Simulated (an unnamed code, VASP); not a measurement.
# Mg2Ge in two plane-wave programs, part 2 of 2

Aim: how closely do two programs agree when they are given the same cell, functional and k mesh? The cell is taken from a series of VASP runs on this material, whose earlier steps may have relaxed, scaled or displaced it; both programs get it as it stands.

VASP 6.6.1 and the unnamed code.

So far. Step 4 (Side by side): The walks stopped with 0.00 GPa left in the unnamed code and 0.01 GPa in VASP; each walk ends within a tolerance, so the volume difference is uncertain by about these residues over the bulk modulus, most in soft cells.

## Step 5: unnamed code: relaxation of cell and atoms, PBE

Level of this step: the unnamed code beside VASP: Kohn-Sham DFT, plane waves, PBE (unnamed code).

The relaxed volume is the usual yardstick between codes: its relative difference is about their pressure difference at one cell divided by the bulk modulus. The cell compared in this pair holds 66.81 Å³, against 61.66 Å³ for the pair before.

The cell is taken from a series of VASP runs on this material, whose earlier steps may have relaxed, scaled or displaced it; both programs get it as it stands.

The input, input.yaml:

```yaml
crystal:
  lattice:
    - [0.0, 3.220576311, 3.220576311]
    - [3.220576311, 0.0, 3.220576311]
    - [3.220576311, 3.220576311, 0.0]
  atoms:
    - { symbol: Ge, position: [0.0, 0.0, 0.0] }
    - { symbol: Mg, position: [0.75, 0.75, 0.75] }
    - { symbol: Mg, position: [0.25, 0.25, 0.25] }
hamiltonian:
  xc: pbe
  pseudopotentials: { kind: paw }
kpoints:
  mp_grid: { grid: [10, 10, 10] }
scf:
  occupations: { method: methfessel_paxton, width: 0.15 }
relax:
  f_tol: 0.01
  max_steps: 60
  cell: { stress_tol: 0.05 }
output:
  forces: true
  stress: true
```

Command:

```sh
$ dft run input.yaml --threads 4 --pin off --max-ram 9216MiB --backend cpu --events-out ev --progress --plain --runs-dir out
```

Numbers of over 12 decimals in the logs are rounded to 6 here.

Log:

```text
[...]
Crystal: 3 atoms, lattice volume = 66.808 Å³
Basis set: ecut = 420 eV, 1291 PW (Γ), exchange–correlation on 64×64×64 points (8 copies of the dense FFT grid, shifted against one another)
Bands: 21, of which v1, the nominal top of the filled ones, is band 17 counted from 1 (16 counted from 0)
Symmetry: 48 space group operations
[...]
k-points: 47 of 1000
[...]
0.000000      -0.000000      -0.000813
  P = ⅓ Tr σ = -0.0008 GPa (-0.008 kbar)
--- Relaxed structure (3 steps of the walk, 3 accepted, 1 SCFs on fresh bases) ---
[...]
cell:  # Å, volume = 66.2033 Å³
    - [0, 3.210824, 3.210824]
    - [3.210824, 0, 3.210824]
    - [3.210824, 3.210824, 0]
  atoms:
    - { symbol: Ge, position: [0, 0, 0] }
    - { symbol: Mg, position: [0.75, 0.75, 0.75] }
    - { symbol: Mg, position: [0.25, 0.25, 0.25] }
[key lines of the parts left out:]
SCF converged after 4 iterations
Free energy (F): -8143.415420 eV
Fermi energy:    6.790450 eV
```

It took 3.1 s on 4 threads of Arm Neoverse V1, shared host; peak memory 0.39 GiB; 11 s of CPU time.

## Step 6: VASP: relaxation of cell and atoms, PBE

The same cell, functional, mesh and smearing now go to VASP, with its own data sets and cutoff.

The input, INCAR:

```
SYSTEM = Mg2Ge
PREC = Accurate
ENCUT = 450
EDIFF = 1E-06
NELM = 100
ISMEAR = 1
SIGMA = 0.15
LREAL = .FALSE.
ALGO = Normal
GGA = PE
NBANDS = 15
LORBIT = 11
LWAVE = .FALSE.
LCHARG = .FALSE.
KPAR = 4
IBRION = 2
NSW = 50
ISIF = 3
EDIFFG = -0.006
```

The input, POSCAR:

```
Mg2Ge
1.0
    0.0000000000      3.2205763110      3.2205763110
    3.2205763110      0.0000000000      3.2205763110
    3.2205763110      3.2205763110      0.0000000000
Ge Mg
1 2
Direct
    0.0000000000      0.0000000000      0.0000000000
    0.7500000000      0.7500000000      0.7500000000
    0.2500000000      0.2500000000      0.2500000000
```

The input, KPOINTS:

```
Automatic mesh
0
Gamma
10 10 10
0 0 0
```

PAW data sets: Ge_d and Mg (PBE family, release 64).

Command:

```sh
$ mpirun -np 4 vasp_std
```

Log:

```text
[banner, memory and clock lines left out]
running    4 mpi-ranks, on    1 nodes
[...]
LDA part: xc-table for (Slater+PW92), standard interpolation
 POSCAR, INCAR and KPOINTS ok, starting setup
[...]
entering main loop
       N       E                     dE             d eps       ncg     rms          rms(c)
DAV:   1     0.806381834364E+02    0.80638E+02   -0.82886E+03  1487   0.182E+03
DAV:   2     0.152628233045E+01   -0.79112E+02   -0.76270E+02  1529   0.405E+02
DAV:   3    -0.855203105778E+01   -0.10078E+02   -0.10034E+02  1795   0.894E+01
DAV:   4    -0.883083469092E+01   -0.27880E+00   -0.27877E+00  1648   0.154E+01
[...]
DAV:  10    -0.835958036304E+01   -0.21269E-04   -0.96174E-05  1655   0.623E-02    0.115E-02
DAV:  11    -0.835958934960E+01   -0.89866E-05   -0.18521E-05  1585   0.375E-02    0.407E-03
DAV:  12    -0.835958935678E+01   -0.71809E-08   -0.20495E-06  1459   0.176E-02
   1 F= -.83595894E+01 E0= -.83597545E+01  d E =-.835959E+01
[...]
N       E                     dE             d eps       ncg     rms          rms(c)
DAV:   1    -0.839372300992E+01   -0.34134E-01   -0.42317E-01  1781   0.105E+01    0.102E+00
DAV:   2    -0.836886753412E+01    0.24855E-01   -0.40427E-02  1718   0.321E+00    0.509E-01
DAV:   3    -0.836227095686E+01    0.65966E-02   -0.85300E-03  1739   0.126E+00    0.158E-01
DAV:   4    -0.836155800079E+01    0.71296E-03   -0.62703E-04  1739   0.362E-01    0.579E-02
DAV:   5    -0.836154220538E+01    0.15795E-04   -0.18411E-05  1790   0.400E-02    0.208E-02
DAV:   6    -0.836154315473E+01   -0.94935E-06   -0.24976E-06  1284   0.255E-02
   2 F= -.83615432E+01 E0= -.83616987E+01  d E =-.195380E-02
 trial-energy change:   -0.001954  1 .order   -0.002053   -0.004036   -0.000070
 step:   1.0207(harm=  1.0175)  dis= 0.00000  next Energy=    -8.361544 (dE=-0.195E-02)
 reached required accuracy - stopping structural energy minimisation
```

From OUTCAR (step 6):

```text
  Total       -0.0049874     -0.0049874     -0.0049874      0.0000000      0.0000000      0.0000000
  in kB       -0.1212899     -0.1212899     -0.1212899      0.0000000      0.0000000      0.0000000
  external PRESSURE =      -0.1212899 kB  Pullay stress =       0.0000000 kB

 POSITION                                       TOTAL-FORCE (eV/Angst)
 -----------------------------------------------------------------------------------
      3.20560      0.00000      3.20560         0.000000      0.000000      0.000000
      4.80839      4.80839      4.80839        -0.000000     -0.000000     -0.000000
      1.60280      1.60280      1.60280         0.000000      0.000000     -0.000000
 -----------------------------------------------------------------------------------
    total drift:                                0.000000     -0.000000      0.000000

  FREE ENERGIE OF THE ION-ELECTRON SYSTEM (eV)
  ---------------------------------------------------
  free  energy   TOTEN  =        -8.3615431547 eV

  energy  without entropy=       -8.3620097101  energy(sigma->0) =       -8.36169867

[... 2 parts as in an earlier step ...]

[... 2 further parts left out ...]
[key lines of the parts left out:]
E-fermi :   3.5027
```

## Step 7: Differences

What differs besides the data sets and the points named for the pairs above, as far as they apply: VASP leaves aspherical gradient terms in its spheres out (LASPH is not set), the unnamed code keeps them. Total energies have different zeros and are not compared.

The two programs side by side:

```tsv
quantity	unnamed code	VASP	difference
volume (Å³)	66.20	65.88	+0.49 %
edge a after relaxation, in the typed setting (Å)	4.541	4.533	+0.16 %
```

The walks stopped with 0.00 GPa left in the unnamed code and -0.01 GPa in VASP; each walk ends within a tolerance, so the volume difference is uncertain by about these residues over the bulk modulus, most in soft cells.

## Step 8: Summary of results

```
difference in volume (relaxation of cell and atoms, LDA) : 0.84 %
difference in volume (relaxation of cell and atoms, PBE) : 0.49 %
```

**Reading.** The difference in volume is 0.84 % (relaxation of cell and atoms, LDA), within the 1.2 % picked in this series as the mark of a large difference, as far as the stopping tolerances let one tell. Such differences can come from data sets, numerical settings and the points named under the comparisons, not from the functional's error against experiment.

[Lines on the potential files, build, host, timing and source positions are cut from VASP's logs without a mark.]

[Logs are printed without paths, hosts, clocks, repeated set-up lines and the standing remarks that a program may print on its own settings, such as how far it seeks lower states.]

[Hosts, paths, dates, database ids (printed as entryN), source tags and the programs' standing remarks are cut or masked in the printed files.]
